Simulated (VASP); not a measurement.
# B13C2 (R-3m) in VASP: electric field gradients with r2SCAN

Aim: the electric field gradients of B13C2 with r2SCAN.

Program: VASP 6.6.1. These are calculated values, not measurements. Logs are shortened: lines on timing, memory, paths and dates and some standing lists are left out, and cuts for length are marked.

## 1. The cell of the first run

The structure is trigonal, space group R-3m (No. 166). The conventional cell has a = 5.649 Å, b = 5.649 Å, c = 12.087 Å, α = 90.00°, β = 90.00°, γ = 120.00°. B (site symmetry -3m) has 2 C at 1.44 Å within 1.9 Å. B (site symmetry m) has 1 C at 1.61 Å and 5 B at 1.78 to 1.81 Å within 2.1 Å. B (site symmetry m) has 6 B at 1.76 to 1.81 Å within 2.3 Å. C (site symmetry 3m) has 4 B at 1.44 to 1.61 Å within 1.9 Å.

## 2. Electric field gradients, r2SCAN

POSCAR

```
B13C2
1.0
    2.8243559241      1.6306426530      4.0291619438
   -2.8243559241      1.6306426530      4.0291619438
    0.0000000000     -3.2612853061      4.0291619438
B C
13 2
Direct
    0.5000000000      0.5000000000      0.5000000000
    0.8035618842      0.3182549356      0.8035618842
    0.8035618842      0.8035618842      0.3182549356
    0.3182549356      0.8035618842      0.8035618842
    0.6817450644      0.1964381158      0.1964381158
    0.1964381158      0.6817450644      0.1964381158
    0.1964381158      0.1964381158      0.6817450644
    0.0078835557      0.3240742735      0.0078835557
    0.0078835557      0.0078835557      0.3240742735
    0.3240742735      0.0078835557      0.0078835557
    0.6759257265      0.9921164443      0.9921164443
    0.9921164443      0.6759257265      0.9921164443
    0.9921164443      0.9921164443      0.6759257265
    0.6193600062      0.6193600062      0.6193600062
    0.3806399938      0.3806399938      0.3806399938
```

INCAR.step1

```
SYSTEM = B13C2
PREC = Accurate ; ENCUT = 520
ISMEAR = -1 ; SIGMA = 0.05
LREAL = Auto ; LASPH = .TRUE.
NELM = 100 ; NBANDS = 36
GGA = PE ; ALGO = Normal
EDIFF = 1E-4 ; LWAVE = .TRUE.
LCHARG = .FALSE.
```

INCAR.step2

```
SYSTEM = B13C2
PREC = Accurate ; ENCUT = 520
EDIFF = 1E-8 ; ISMEAR = -1
SIGMA = 0.05 ; LREAL = Auto
LASPH = .TRUE. ; NELM = 100
ALGO = Normal ; ISIF = 2
LWAVE = .FALSE. ; LCHARG = .FALSE.
METAGGA = R2SCAN ; LMIXTAU = .TRUE.
LEFG = .TRUE. ; NBANDS = 36
ISTART = 1
```

KPOINTS

```
regular mesh
0
G
  7 7 7
  0 0 0
```

Potentials or basis: VASP PAW PBE potentials, release 64 (B, C).

On the command line:

```sh
$ cat potpaw_PBE.64/B/POTCAR potpaw_PBE.64/C/POTCAR > POTCAR
$ cp INCAR.step1 INCAR
$ mpirun -np 1 vasp_std > vasp.out
$ cp INCAR.step2 INCAR
$ mpirun -np 1 vasp_std > vasp.out
```

OUTCAR:

```text
SYSTEM = B13C2
   PREC = Accurate
   ENCUT = 520
   EDIFF = 1E-8
   ISMEAR = -1
   LREAL = Auto
   LASPH = .TRUE.
   NELM = 100
   ISIF = 2
   METAGGA = R2SCAN
   ISTART = 1

 ion  position               nearest neighbor table
   1  0.500  0.500  0.500-  14 1.44  15 1.44
   2  0.804  0.318  0.804-  14 1.61   5 1.78   7 1.78   8 1.79  11 1.81  13 1.81
   3  0.804  0.804  0.318-  14 1.61   6 1.78   5 1.78   9 1.79  12 1.81  11 1.81
   4  0.318  0.804  0.804-  14 1.61   6 1.78   7 1.78  10 1.79  12 1.81  13 1.81
   5  0.682  0.196  0.196-  15 1.61   2 1.78   3 1.78  11 1.79   8 1.81   9 1.81
   6  0.196  0.682  0.196-  15 1.61   4 1.78   3 1.78  12 1.79  10 1.81   9 1.81
   7  0.196  0.196  0.682-  15 1.61   4 1.78   2 1.78  13 1.79   8 1.81  10 1.81
   8  0.008  0.324  0.008-  12 1.76   9 1.79  10 1.79   2 1.79   5 1.81   7 1.81
   9  0.008  0.008  0.324-  13 1.76  10 1.79   8 1.79   3 1.79   6 1.81   5 1.81
  10  0.324  0.008  0.008-  11 1.76   9 1.79   8 1.79   4 1.79   6 1.81   7 1.81
  11  0.676  0.992  0.992-  10 1.76  13 1.79  12 1.79   5 1.79   2 1.81   3 1.81
  12  0.992  0.676  0.992-   8 1.76  13 1.79  11 1.79   6 1.79   4 1.81   3 1.81
  13  0.992  0.992  0.676-   9 1.76  11 1.79  12 1.79   7 1.79   2 1.81   4 1.81
  14  0.619  0.619  0.619-   1 1.44   3 1.61   2 1.61   4 1.61
  15  0.381  0.381  0.381-   1 1.44   7 1.61   6 1.61   5 1.61

  LATTYP: Found a trigonal (rhomboedric) cell.
 ALAT       =     5.1836404020
 COS(alpha) =     0.4062561637

  Lattice vectors:

 A1 = (   2.8243559241,   1.6306426530,   4.0291619438)
 A2 = (  -2.8243559241,   1.6306426530,   4.0291619438)
 A3 = (   0.0000000000,  -3.2612853061,   4.0291619438)

Analysis of symmetry for initial positions (statically):
=====================================================================
 Subroutine PRICEL returns:
 Original cell was already a primitive cell.

 Routine SETGRP: Setting up the symmetry group for a
 trigonal (rhombohedral) supercell.

 Subroutine GETGRP returns: Found 12 space group operations
 (whereof 12 operations were pure point group operations)
 out of a pool of 12 trial point group operations.

The static configuration has the point symmetry D_3d.

Analysis of symmetry for dynamics (positions and initial velocities):
=====================================================================
 Subroutine PRICEL returns:
 Original cell was already a primitive cell.

 Routine SETGRP: Setting up the symmetry group for a
 trigonal (rhombohedral) supercell.

 Subroutine GETGRP returns: Found 12 space group operations
 (whereof 12 operations were pure point group operations)
 out of a pool of 12 trial point group operations.

The dynamic configuration has the point symmetry D_3d.

 Subroutine INISYM returns: Found 12 space group operations
 (whereof 12 operations are pure point group operations),
 and found     1 'primitive' translations

----------------------------------------------------------------------------------------

                                     Primitive cell

  volume of cell :     111.3382

  direct lattice vectors                    reciprocal lattice vectors
     2.824355924  1.630642653  4.029161944     0.177031512  0.102209191  0.082730190
    -2.824355924  1.630642653  4.029161944    -0.177031512  0.102209191  0.082730190
     0.000000000 -3.261285306  4.029161944     0.000000000 -0.204418382  0.082730190

  length of vectors
     5.183640402  5.183640402  5.183640402     0.220524736  0.220524736  0.220524736

  position of ions in fractional coordinates (direct lattice)
     0.500000000  0.500000000  0.500000000
     0.803561884  0.318254936  0.803561884
     0.803561884  0.803561884  0.318254936
     0.318254936  0.803561884  0.803561884
     0.681745064  0.196438116  0.196438116
     0.196438116  0.681745064  0.196438116
     0.196438116  0.196438116  0.681745064
     0.007883556  0.324074274  0.007883556
     0.007883556  0.007883556  0.324074274
[... 137 lines left out ...]
  ext. energy  EPLUGINS =         0.00000000
  ---------------------------------------------------
  free energy    TOTEN  =      -116.78857355 eV

  energy without entropy =     -116.76141175  energy(sigma->0) =     -116.77499265

 E-fermi :   4.4478     XC(G=0): -12.1673

 val. band max:        4.4458359280   @ k =  -0.4286   0.2857   0.0000
 cond. band min:       4.4631693104   @ k =  -0.1429   0.2857   0.1429
 fundamental gap:      0.0173333824
 Fermi energy:         4.4478496872

 k-point     1 :       0.0000    0.0000    0.0000
  band No.  band energies     occupation
      1     -11.5084      2.00000
      2      -8.3437      2.00000
      3      -8.1799      2.00000
      4      -5.9343      2.00000
      5      -5.9343      2.00000
      6      -5.2140      2.00000
[... 901 lines left out ...]
     34      13.9193      0.00000
     35      14.4147      0.00000

 [... further k-points ...]

 [bands above 35 left out]

------------------------ aborting loop because EDIFF is reached ----------------------------------------

  FORCE on cell =-STRESS in cart. coord.  units (eV):
  Direction    XX          YY          ZZ          XY          YZ          ZX
  --------------------------------------------------------------------------------------
  -------------------------------------------------------------------------------------
  Total        0.0215446      0.0215446     -0.4902324      0.0000000      0.0000000      0.0000000
  in kB        0.3100308      0.3100308     -7.0545351      0.0000000      0.0000000      0.0000000
  external PRESSURE =      -2.1448245 kB  Pullay stress =       0.0000000 kB

 VOLUME and BASIS-vectors are now :
 -----------------------------------------------------------------------------
  energy-cutoff  :      520.00
  volume of cell :      111.34
      direct lattice vectors                 reciprocal lattice vectors
     2.824355924  1.630642653  4.029161944     0.177031512  0.102209191  0.082730190
    -2.824355924  1.630642653  4.029161944    -0.177031512  0.102209191  0.082730190
     0.000000000 -3.261285306  4.029161944     0.000000000 -0.204418382  0.082730190

 POSITION                                       TOTAL-FORCE (eV/Angst)
 -----------------------------------------------------------------------------------
      0.00000     -0.00000      6.04374        -0.000000      0.000000      0.000000
      1.37068     -0.79136      7.75766        -0.017514      0.010112      0.009424
      0.00000      1.58272      7.75766        -0.000000     -0.020223      0.009424
     -1.37068     -0.79136      7.75766         0.017514      0.010112      0.009424
      1.37068      0.79136      4.32982        -0.017514     -0.010112     -0.009424
     -1.37068      0.79136      4.32982         0.017514     -0.010112     -0.009424
      0.00000     -1.58272      4.32982        -0.000000      0.020223     -0.009424
     -0.89304      0.51559      1.36928        -0.002877      0.001661     -0.004431
      0.00000     -1.03119      1.36928        -0.000000     -0.003322     -0.004431
      0.89304      0.51559      1.36928         0.002877      0.001661     -0.004431
     -0.89304     -0.51559     10.71821        -0.002877     -0.001661      0.004431
      0.89304     -0.51559     10.71821         0.002877     -0.001661      0.004431
      0.00000      1.03119     10.71821        -0.000000      0.003322      0.004431
      0.00000     -0.00000      7.48651        -0.000000      0.000000     -0.272628
      0.00000     -0.00000      4.60098        -0.000000     -0.000000      0.272628
 -----------------------------------------------------------------------------------
    total drift:                               -0.000000      0.000000      0.000000

  FREE ENERGIE OF THE ION-ELECTRON SYSTEM (eV)
  ---------------------------------------------------
  free  energy   TOTEN  =      -116.7885735491 eV

  energy  without entropy=     -116.7614117500  energy(sigma->0) =     -116.77499265

 Electric field gradients (V/A^2)
---------------------------------------------------------------------
 ion       V_xx      V_yy      V_zz      V_xy      V_xz      V_yz
---------------------------------------------------------------------
   1      34.503    34.503   -69.005    -0.000    -0.000     0.000
   2      -5.596    -1.109     6.705     3.886    -0.911     0.526
   3       1.135    -7.840     6.705     0.000     0.000    -1.052
   4      -5.596    -1.109     6.705    -3.886     0.911     0.526
   5      -5.596    -1.109     6.705    -3.886     0.911     0.526
   6      -5.596    -1.109     6.705     3.886    -0.911     0.526
   7       1.135    -7.840     6.705    -0.000     0.000    -1.052
   8      -2.079     1.956     0.122     3.495     4.665    -2.693
   9       3.974    -4.096     0.122    -0.000     0.000     5.387
  10      -2.079     1.956     0.122    -3.495    -4.665    -2.693
  11      -2.079     1.956     0.122    -3.495    -4.665    -2.693
  12      -2.079     1.956     0.122     3.495     4.665    -2.693
  13       3.974    -4.096     0.122     0.000     0.000     5.387
  14       5.566     5.566   -11.131     0.000    -0.000     0.000
  15       5.566     5.566   -11.131     0.000    -0.000     0.000
---------------------------------------------------------------------

 Electric field gradients after diagonalization (V/A^2)
 (convention: |V_zz| > |V_xx| > |V_yy|)
----------------------------------------------------------------------
 ion       V_xx      V_yy      V_zz     asymmetry (V_yy - V_xx)/ V_zz
----------------------------------------------------------------------
   1      34.503    34.503   -69.005       0.000
   2       6.781     1.135    -7.916       0.713
   3       6.781     1.135    -7.916       0.713
   4       6.781     1.135    -7.916       0.713
   5       6.781     1.135    -7.916       0.713
   6       6.781     1.135    -7.916       0.713
   7       6.781     1.135    -7.916       0.713
   8       3.974     3.798    -7.772       0.023
   9       3.974     3.798    -7.772       0.023
  10       3.974     3.798    -7.772       0.023
  11       3.974     3.798    -7.772       0.023
  12       3.974     3.798    -7.772       0.023
  13       3.974     3.798    -7.772       0.023
  14       5.566     5.566   -11.131       0.000
  15       5.566     5.566   -11.131       0.000
----------------------------------------------------------------------

           NMR quadrupolar parameters

 Cq : quadrupolar parameter    Cq=e*Q*V_zz/h
 eta: asymmetry parameters     (V_yy - V_xx)/ V_zz
 Q  : nuclear electric quadrupole moment in mb (millibarn)
----------------------------------------------------------------------
 ion       Cq(MHz)       eta       Q (mb)
----------------------------------------------------------------------
   1      -0.167       0.000       1.000
   2      -0.019       0.713       1.000
   3      -0.019       0.713       1.000
   4      -0.019       0.713       1.000
   5      -0.019       0.713       1.000
   6      -0.019       0.713       1.000
   7      -0.019       0.713       1.000
   8      -0.019       0.023       1.000
   9      -0.019       0.023       1.000
  10      -0.019       0.023       1.000
  11      -0.019       0.023       1.000
  12      -0.019       0.023       1.000
  13      -0.019       0.023       1.000
  14      -0.027       0.000       1.000
  15      -0.027       0.000       1.000
----------------------------------------------------------------------
```

Wall time 15 min (1 thread of Intel Xeon Platinum 8259CL at 2.50GHz (Skylake/Cascade Lake), shared host); peak memory 0.31 GiB.

What came out:

```yaml
Free_energy: -116.7886 eV
Pressure: -0.2 GPa
Largest_force: 0.273 eV/Å
Band_gap_on_the_k_mesh: zero (an odd number of electrons rules out a gap without spin polarisation)
Largest_electric_field_gradient_by_atom: B -69.0, -7.9, -7.8 (each value once); C -11.1 V/Å²
```

Forces in eV/Å, atoms in the order of the input:
```
B    0.000  0.000  0.000
B   -0.018  0.010  0.009
B    0.000 -0.020  0.009
B    0.018  0.010  0.009
B   -0.018 -0.010 -0.009
B    0.018 -0.010 -0.009
B    0.000  0.020 -0.009
B   -0.003  0.002 -0.004
B    0.000 -0.003 -0.004
B    0.003  0.002 -0.004
B   -0.003 -0.002  0.004
B    0.003 -0.002  0.004
B    0.000  0.003  0.004
C    0.000  0.000 -0.273
C    0.000  0.000  0.273
```

Electric field gradients, principal values (V/Å²):
```tsv
atom	least	middle	greatest (by size)
1 B	34.503	34.503	-69.005
2 B	1.135	6.781	-7.916
3 B	1.135	6.781	-7.916
4 B	1.135	6.781	-7.916
5 B	1.135	6.781	-7.916
6 B	1.135	6.781	-7.916
7 B	1.135	6.781	-7.916
8 B	3.798	3.974	-7.772
9 B	3.798	3.974	-7.772
10 B	3.798	3.974	-7.772
11 B	3.798	3.974	-7.772
12 B	3.798	3.974	-7.772
13 B	3.798	3.974	-7.772
14 C	5.566	5.566	-11.131
15 C	5.566	5.566	-11.131
```

Caveat: without QUAD_EFG the Cq values of the log hold for a quadrupole moment of 1 mb, not for the nuclei; the PAW data sets were made with another functional, which shifts forces and pressure a little.
